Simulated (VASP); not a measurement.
# LaTiO3 in VASP: notebook

LaTiO3 is run at these levels: PBEsol; tasks: single point, relaxation of cell and atoms.

Program: VASP 6.6.1. These are calculated values, not measurements. Logs are shortened: lines on timing, memory, paths and dates and some standing lists are left out, and cuts for length are marked.

### 1 The cell of the first run

The structure is cubic, space group Pm-3m (No. 221). The conventional cell has a = 3.907 Å, b = 3.907 Å, c = 3.907 Å, α = 90.00°, β = 90.00°, γ = 90.00°. Within 3.6 Å of La (site symmetry m-3m) lie 12 O at 2.76 Å and 8 Ti at 3.38 Å. Within 2.6 Å of Ti (site symmetry m-3m) lie 6 O at 1.95 Å. O (site symmetry 4/mmm) has 2 Ti at 1.95 Å within 2.6 Å.

### 2 Single point, PBEsol

INCAR reads:

```
  PREC = Accurate
  ENCUT = 520
  EDIFF = 1E-7
  ISMEAR = 0
  SIGMA = 0.1
  LREAL = F
  LASPH = T
  NELM = 100
  ALGO = Normal
  ISIF = 2
  LWAVE = F
  LCHARG = F
  GGA = PS
  NBANDS = 28
```

KPOINTS reads:

```
regular mesh
0
Gamma
  10 10 10
```

POSCAR reads:

```
LaTiO3
1.0
    3.9065692113      0.0000000000      0.0000000000
    0.0000000000      3.9065692113      0.0000000000
    0.0000000000      0.0000000000      3.9065692113
La Ti O
1 1 3
Direct
    0.0000000000      0.0000000000      0.0000000000
    0.5000000000      0.5000000000      0.5000000000
    0.5000000000      0.5000000000      0.0000000000
    0.0000000000      0.5000000000      0.5000000000
    0.5000000000      0.0000000000      0.5000000000
```

Potentials or basis: VASP PAW PBE potentials, release 64 (La, Ti_sv, O).

The run is started by

```sh
> cat potpaw_PBE.64/La/POTCAR potpaw_PBE.64/Ti_sv/POTCAR potpaw_PBE.64/O/POTCAR > POTCAR
> mpirun -np 1 vasp_std > vasp.out
```

OUTCAR:

```text
PREC = Accurate
   ENCUT = 520
   EDIFF = 1E-7
   ISMEAR = 0
   LREAL = F
   LASPH = T
   NELM = 100
   ISIF = 2
   GGA = PS

 ion  position               nearest neighbor table
   1  0.000  0.000  0.000-   3 2.76   4 2.76   5 2.76   4 2.76   5 2.76   3 2.76   4 2.76   4 2.76
                             3 2.76   5 2.76   5 2.76   3 2.76
   2  0.500  0.500  0.500-   3 1.95   4 1.95   5 1.95   3 1.95   5 1.95   4 1.95
   3  0.500  0.500  0.000-   2 1.95   2 1.95   1 2.76   1 2.76   1 2.76   1 2.76
   4  0.000  0.500  0.500-   2 1.95   2 1.95   1 2.76   1 2.76   1 2.76   1 2.76
   5  0.500  0.000  0.500-   2 1.95   2 1.95   1 2.76   1 2.76   1 2.76   1 2.76

  LATTYP: Found a simple cubic cell.
 ALAT       =     3.9065692113

  Lattice vectors:

 A1 = (   3.9065692113,   0.0000000000,   0.0000000000)
 A2 = (   0.0000000000,   3.9065692113,   0.0000000000)
 A3 = (   0.0000000000,   0.0000000000,   3.9065692113)

Analysis of symmetry for initial positions (statically):
=====================================================================
 Subroutine PRICEL returns:
 Original cell was already a primitive cell.

 Routine SETGRP: Setting up the symmetry group for a
 simple cubic supercell.

 Subroutine GETGRP returns: Found 48 space group operations
 (whereof 48 operations were pure point group operations)
 out of a pool of 48 trial point group operations.

The static configuration has the point symmetry O_h .

Analysis of symmetry for dynamics (positions and initial velocities):
=====================================================================
 Subroutine PRICEL returns:
 Original cell was already a primitive cell.

 Routine SETGRP: Setting up the symmetry group for a
 simple cubic supercell.

 Subroutine GETGRP returns: Found 48 space group operations
 (whereof 48 operations were pure point group operations)
 out of a pool of 48 trial point group operations.

The dynamic configuration has the point symmetry O_h .

 Subroutine INISYM returns: Found 48 space group operations
 (whereof 48 operations are pure point group operations),
 and found     1 'primitive' translations

----------------------------------------------------------------------------------------

[... 96 lines left out ...]
   ENCUT  =  520.0 eV  38.22 Ry    6.18 a.u.   7.26  7.26  7.26*2*pi/ulx,y,z
   NELM   =    100;   NELMIN=  2; NELMDL= -5     # of ELM steps
   EDIFF  = 0.1E-06   stopping-criterion for ELM
   LREAL  =      F    real-space projection
   EDIFFG = 0.1E-05   stopping-criterion for IOM
   NSW    =      0    number of steps for IOM
   IBRION =     -1    ionic relax: 0-MD 1-quasi-New 2-CG
   NFREE  =      0    steps in history (QN), initial steepest desc. (CG)
   ISIF   =      2    stress and relaxation
   ISYM   =      2    0-nonsym 1-usesym 2-fastsym
   POTIM  = 0.5000    time-step for ionic-motion
   TEBEG  =    0.0;   TEEND  =   0.0 temperature during run
   PSTRESS=    0.0 pullay stress
   NELECT =      41.0000    total number of electrons
   NUPDOWN=      -1.0000    fix difference up-down
   EMIN   =  10.00;   EMAX   =-10.00  energy-range for DOS
   EFERMI =   0.00;   METHOD = LEGACY
   ISMEAR =     0;   SIGMA  =   0.10  broadening in eV -4-tet -1-fermi 0-gaus
   EFERMI_NEDOS =   21; number of points for ismear=-14 and -15
   IALGO  =     38    algorithm
   IMIX   =      4    mixing-type and parameters
     AMIX     =   0.40;   BMIX     =  1.00
     AMIX_MAG =   1.60;   BMIX_MAG =  1.00
  volume/ion in A,a.u.               =      11.92        80.47
  Fermi-wavevector in a.u.,A,eV,Ry     =   1.445020  2.730692 28.410100  2.088083
  Thomas-Fermi vector in A             =   2.563249
   LORBIT       =      0    0 simple, 1 ext, 2 COOP (PROOUT), +10 PAW based schemes
   GGA     = PS    functional components
   LHFCALC =     F    Hartree Fock is set to
   AEXX    =    0.0000 exact exchange contribution
   IVDW    =     0    specifies the selected vdW correction
   LEPSILON=     F    determine dielectric tensor
   LRPA    =     F    only Hartree local field effects (RPA)
 non-spin polarized calculation
 Gauss-broadening in eV      SIGMA  =   0.10
  energy-cutoff  :      520.00
  volume of cell :       59.62
 maximum number of plane-waves:      1640
 NGX is ok and might be reduce to    30
   NGX = 15   NGY = 15   NGZ = 15

 number of electron      41.0000005 magnetization

 Free energy of the ion-electron system (eV)
  ---------------------------------------------------
  ext. energy  EPLUGINS =         0.00000000
  ---------------------------------------------------
  free energy    TOTEN  =       -45.75842663 eV

  energy without entropy =      -45.74481267  energy(sigma->0) =      -45.75161965

 E-fermi :  10.8495     XC(G=0): -12.0206

 val. band max:       10.8076812864   @ k =   0.3000   0.2000   0.0000
 cond. band min:      10.8533251514   @ k =   0.4000   0.2000   0.0000
 fundamental gap:      0.0456438650
 Fermi energy:        10.8494576687

 k-point     1 :       0.0000    0.0000    0.0000
  band No.  band energies     occupation
      1     -47.0585      2.00000
      2     -23.5238      2.00000
      3     -23.5238      2.00000
      4     -23.5238      2.00000
      5     -23.0797      2.00000
      6      -9.9123      2.00000
[... 733 lines left out ...]
     27      12.2250      0.00000
     28      12.2761      0.00000

 [... further k-points ...]

------------------------ aborting loop because EDIFF is reached ----------------------------------------

  FORCE on cell =-STRESS in cart. coord.  units (eV):
  Direction    XX          YY          ZZ          XY          YZ          ZX
  --------------------------------------------------------------------------------------
  -------------------------------------------------------------------------------------
  Total        0.0155203      0.0155203      0.0155203      0.0000000      0.0000000     -0.0000000
  in kB        0.4170858      0.4170858      0.4170858      0.0000000      0.0000000     -0.0000000
  external PRESSURE =       0.4170858 kB  Pullay stress =       0.0000000 kB

 VOLUME and BASIS-vectors are now :
 -----------------------------------------------------------------------------
  energy-cutoff  :      520.00
  volume of cell :       59.62
      direct lattice vectors                 reciprocal lattice vectors
     3.906569211  0.000000000  0.000000000     0.255979082  0.000000000  0.000000000
     0.000000000  3.906569211  0.000000000     0.000000000  0.255979082  0.000000000
     0.000000000  0.000000000  3.906569211     0.000000000  0.000000000  0.255979082

 POSITION                                       TOTAL-FORCE (eV/Angst)
 -----------------------------------------------------------------------------------
      0.00000      0.00000      0.00000         0.000000      0.000000      0.000000
      1.95328      1.95328      1.95328         0.000000      0.000000      0.000000
      1.95328      1.95328      0.00000         0.000000      0.000000      0.000000
      0.00000      1.95328      1.95328         0.000000      0.000000      0.000000
      1.95328      0.00000      1.95328         0.000000      0.000000      0.000000
 -----------------------------------------------------------------------------------
    total drift:                                0.000000      0.000000     -0.000000

  FREE ENERGIE OF THE ION-ELECTRON SYSTEM (eV)
  ---------------------------------------------------
  free  energy   TOTEN  =       -45.7584266313 eV

  energy  without entropy=      -45.7448126699  energy(sigma->0) =      -45.75161965
```

OSZICAR:

```text
N       E                     dE             d eps       ncg     rms          rms(c)
DAV:   1     0.444676984943E+03    0.44468E+03   -0.18687E+04  3744   0.224E+03
DAV:   2     0.505746585391E+02   -0.39410E+03   -0.36846E+03  3368   0.441E+02
DAV:   3    -0.460313125201E+02   -0.96606E+02   -0.91785E+02  5172   0.189E+02
DAV:   4    -0.527792995452E+02   -0.67480E+01   -0.66755E+01  4852   0.549E+01
DAV:   5    -0.532790242598E+02   -0.49972E+00   -0.48710E+00  5640   0.116E+01    0.230E+01
DAV:   6    -0.463683932852E+02    0.69106E+01   -0.74955E+01  5072   0.635E+01    0.984E+00
DAV:   7    -0.457369822982E+02    0.63141E+00   -0.11217E+01  5452   0.275E+01    0.702E+00
DAV:   8    -0.457674510556E+02   -0.30469E-01   -0.12011E+00  5252   0.868E+00    0.295E+00
DAV:   9    -0.457584061108E+02    0.90449E-02   -0.23628E-01  5724   0.367E+00    0.748E-01
DAV:  10    -0.457573005724E+02    0.11055E-02   -0.37839E-02  5000   0.176E+00    0.312E-01
DAV:  11    -0.457583844310E+02   -0.10839E-02   -0.49764E-03  5412   0.558E-01    0.791E-02
DAV:  12    -0.457583767316E+02    0.76994E-05   -0.96327E-04  5320   0.255E-01    0.379E-02
DAV:  13    -0.457584363757E+02   -0.59644E-04   -0.57039E-04  5304   0.190E-01    0.292E-02
DAV:  14    -0.457584239743E+02    0.12401E-04   -0.18143E-04  5364   0.110E-01    0.111E-02
DAV:  15    -0.457584263570E+02   -0.23827E-05   -0.37336E-05  4940   0.479E-02    0.608E-03
DAV:  16    -0.457584265442E+02   -0.18720E-06   -0.47201E-06  5388   0.185E-02    0.184E-03
DAV:  17    -0.457584266313E+02   -0.87040E-07   -0.85958E-07  5284   0.600E-03
   1 F= -.45758427E+02 E0= -.45751620E+02  d E =-.136140E-01
```

Wall time 60 s (1 thread of Intel Xeon 6975P-C (Granite Rapids), shared host); peak memory 0.25 GiB.

What came out:

| Quantity | Value |
| --- | --- |
| Free energy | -45.7584 eV |
| Pressure | 0.0 GPa |
| Band gap on the k mesh | zero (an odd number of electrons rules out a gap without spin polarisation) |

Caveat: the PAW data sets were made with another functional, which shifts forces and pressure a little; spin-orbit coupling is left out, which moves the levels of the heavy elements; an odd number of electrons without spin polarisation forces a metal; a magnetic or distorted state may lie lower; semilocal functionals often make such compounds metallic where correlation or magnetic order opens a gap, which also shifts bond lengths.

### 3 Relaxation of cell and atoms, PBEsol

This run uses another cell than the first one, of 12.05 Å³/atom.

INCAR reads:

```
PREC     = Accurate       # precision mode
ENCUT    = 600            # plane-wave cutoff, eV
EDIFF    = 1E-6           # SCF threshold, eV
ISMEAR   = 0              # smearing method
SIGMA    = 0.1            # smearing width, eV
LREAL    = False          # projectors in reciprocal space
LASPH    = True           # aspherical terms in the spheres
NELM     = 100            # most SCF steps
ALGO     = Normal         # electronic algorithm
ISIF     = 3              # what is computed and relaxed
LWAVE    = False          # write WAVECAR
LCHARG   = False          # write CHGCAR
GGA      = PS             # functional
IBRION   = 2              # ionic algorithm
NSW      = 100            # ionic steps
EDIFFG   = -0.005         # ionic threshold
```

KPOINTS is that of step 2.

Changes to POSCAR since step 2:

```diff
@@ -2,5 +2,5 @@
 1.0
-    3.9065692113      0.0000000000      0.0000000000
-    0.0000000000      3.9065692113      0.0000000000
-    0.0000000000      0.0000000000      3.9065692113
+    3.9200000000      0.0000000000      0.0000000000
+    0.0000000000      3.9200000000      0.0000000000
+    0.0000000000      0.0000000000      3.9200000000
 La Ti O
```

Potentials or basis: VASP PAW PBE potentials, release 64 (La, Ti_sv, O).

The run is started by

```sh
> cat potpaw_PBE.64/La/POTCAR potpaw_PBE.64/Ti_sv/POTCAR potpaw_PBE.64/O/POTCAR > POTCAR
> mpirun -np 1 vasp_std > vasp.out
```

It took 3.6 min on 1 thread of Intel Xeon 6975P-C (Granite Rapids), shared host; peak memory 0.27 GiB.

It converged, with:

```
Free energy                           : -45.7642 eV
Relaxed volume                        : 11.92 Å³/atom
Relaxed cell                          : a = 3.906 Å, b = 3.906 Å, c = 3.906 Å, α = 90.00°, β = 90.00°, γ = 90.00°
Space group after relaxing (to 0.1 Å) : Pm-3m (No. 221)
Energy gained by relaxing             : 0.8 meV/atom
Ionic steps                           : 3
Pressure after relaxing               : 0.0 GPa
```

The path:
| step | energy change (eV) | largest force (eV/Å) | pressure (GPa) | volume (Å³) |
| --- | --- | --- | --- | --- |
| 1 | 0.0000 | 0.0000 | -2.11 | 60.24 |
| 2 | 0.0014 | 0.0000 | 2.53 | 58.86 |
| 3 | -0.0042 | 0.0000 | -0.02 | 59.60 |

Final structure:
```
CELL_PARAMETERS angstrom
3.90606 0.00000 0.00000
0.00000 3.90606 0.00000
0.00000 0.00000 3.90606
ATOMIC_POSITIONS crystal
La 0.00000 0.00000 0.00000
Ti 0.50000 0.50000 0.50000
O 0.50000 0.50000 0.00000
O 0.00000 0.50000 0.50000
O 0.50000 0.00000 0.50000
```

Levels at points of the mesh, in eV from the Fermi level:
```
           k point  band 17  band 18  band 19  band 20  band 21  band 22  band 23  band 24
(0.00, 0.00, 0.00)    -5.11    -3.76    -3.76    -3.76    -0.87    -0.87    -0.87    -0.29
(0.50, 0.00, 0.00)    -5.83    -5.83    -4.23    -4.23    -0.63     0.86     1.00     1.00
(0.50, 0.50, 0.00)    -5.09    -5.01    -5.01    -3.85     0.92     0.92     1.16     1.24
(0.50, 0.50, 0.50)    -6.75    -3.81    -3.81    -3.81     0.97     0.97     0.97     1.30
```

Caveat: the highest band is partly filled, so the run has too few bands; the PAW data sets were made with another functional, which shifts forces and pressure a little; spin-orbit coupling is left out, which moves the levels of the heavy elements.

### 4 Single point, PBEsol (atoms displaced along a vibrational mode)

INCAR reads:

```
PREC = Accurate
ENCUT = 520
EDIFF = 1E-6
ISMEAR = 1
SIGMA = 0.2
LREAL = F
LASPH = T
NELM = 100
ALGO = Normal
ISIF = 2
LWAVE = F
LCHARG = T
GGA = PS
LELF = T
LVHAR = T
NBANDS = 52
```

KPOINTS is that of step 3.

POSCAR reads:

```
LaTiO3
1.0
    3.9058191883      3.9058191883      0.0000000000
    3.9058191883      0.0000000000      3.9058191883
    3.9058191883      0.0000000000     -3.9058191883
La Ti O
2 2 6
Direct
    0.0000000000      0.0000000000      0.0000000000
    0.0000000000      0.5000000000      0.5000000000
    0.5000000000      0.2500000000      0.7500000000
    0.5000000000      0.7500000000      0.2500000000
    0.5000000000      0.0051205647      1.0051205647
    0.5000000000      0.4948794353      0.4948794353
    0.5000000000      0.5051205647     -0.0051205647
    0.5000000000     -0.0051205647      0.5051205647
    0.0000000000      0.0000000000      0.5000000000
    0.0000000000      0.5000000000      0.0000000000
```

The run is started by

```sh
> cat potpaw_PBE.64/La/POTCAR potpaw_PBE.64/Ti_sv/POTCAR potpaw_PBE.64/O/POTCAR > POTCAR
> mpirun -np 1 vasp_std > vasp.out
```

Wall time 11 min (1 thread of Intel Xeon 6975P-C (Granite Rapids), shared host); peak memory 0.65 GiB.

Results (log left out):

```
Free energy            : -91.5221 eV
Pressure               : 0.1 GPa
Largest force          : 0.052 eV/Å
Band gap on the k mesh : zero (bands 41 and 42 overlap by 1.26 eV)
```

Forces on the atoms (eV/Å):
```
La   0.000  0.000  0.000
La   0.000  0.000  0.000
Ti   0.000  0.000  0.000
Ti   0.000  0.000  0.000
O    0.052  0.000  0.000
O   -0.052  0.000  0.000
O    0.000  0.000  0.052
O    0.000  0.000 -0.052
O    0.000  0.000  0.000
O    0.000  0.000  0.000
```

Stress tensor (GPa, compression positive):
```
0.10 0.00 0.00
0.00 0.19 0.00
0.00 0.00 0.10
```

Levels at points of the mesh, in eV from the Fermi level:
| k point | band 37 | band 38 | band 39 | band 40 | band 41 | band 42 | band 43 | band 44 | band 45 | band 46 |
| --- | --- | --- | --- | --- | --- | --- | --- | --- | --- | --- |
| (0.00, 0.00, 0.00) | -3.83 | -3.77 | -3.77 | -3.77 | -0.88 | -0.88 | -0.87 | -0.29 | -0.27 | 0.97 |
| (0.50, 0.00, 0.00) | -5.02 | -4.24 | -4.24 | -3.87 | -0.64 | 0.86 | 0.92 | 0.92 | 0.99 | 0.99 |
| (0.50, 0.50, 0.50) | -5.02 | -4.24 | -4.24 | -3.87 | -0.64 | 0.86 | 0.91 | 0.92 | 0.99 | 0.99 |
| (0.00, 0.50, 0.00) | -4.57 | -4.57 | -4.51 | -4.51 | 0.38 | 0.38 | 0.38 | 0.38 | 0.61 | 0.61 |

Caveat: the cell differs from its parent crystal (atoms displaced along a vibrational mode); the PAW data sets were made with another functional, which shifts forces and pressure a little; spin-orbit coupling is left out, which moves the levels of the heavy elements; semilocal functionals often make such compounds metallic where correlation or magnetic order opens a gap, which also shifts bond lengths.

### 5 Summary

| task | cell | cutoff (eV) | smearing | gap on the mesh (eV) | pressure (GPa) |
| --- | --- | --- | --- | --- | --- |
| single point | a = 3.907 Å, 5 atoms, atomic positions A | 520 | gaussian 0.1 eV | none | 0.0 |
| relaxation of cell and atoms | relaxed from a = 3.920 Å, 5 atoms, atomic positions A | 600 | gaussian 0.1 eV | - | 0.0 |
| single point | a = 5.524 Å, angles 90.0, 60.0, 60.0°, 10 atoms, atomic positions B | 520 | methfessel-paxton 0.2 eV | none | 0.1 |

Alike in all rows: level PBEsol; potentials or basis VASP PAW PBE potentials, release 64 (La, Ti_sv, O); no spin polarisation; k mesh 10 × 10 × 10.

Caveats: the PAW data sets were made with another functional, which shifts forces and pressure a little; spin-orbit coupling is left out, which moves the levels of the heavy elements; semilocal functionals often make such compounds metallic where correlation or magnetic order opens a gap, which also shifts bond lengths (at least some runs); an odd number of electrons without spin polarisation forces a metal (at least some runs); a magnetic or distorted state may lie lower (at least some runs); the highest band is partly filled, so the run has too few bands (at least some runs).

Total energies depend on the potentials used, so only differences within one code and one set of settings carry meaning.

The gap in the log of VASP goes by the Fermi energy; the results here count the filled bands.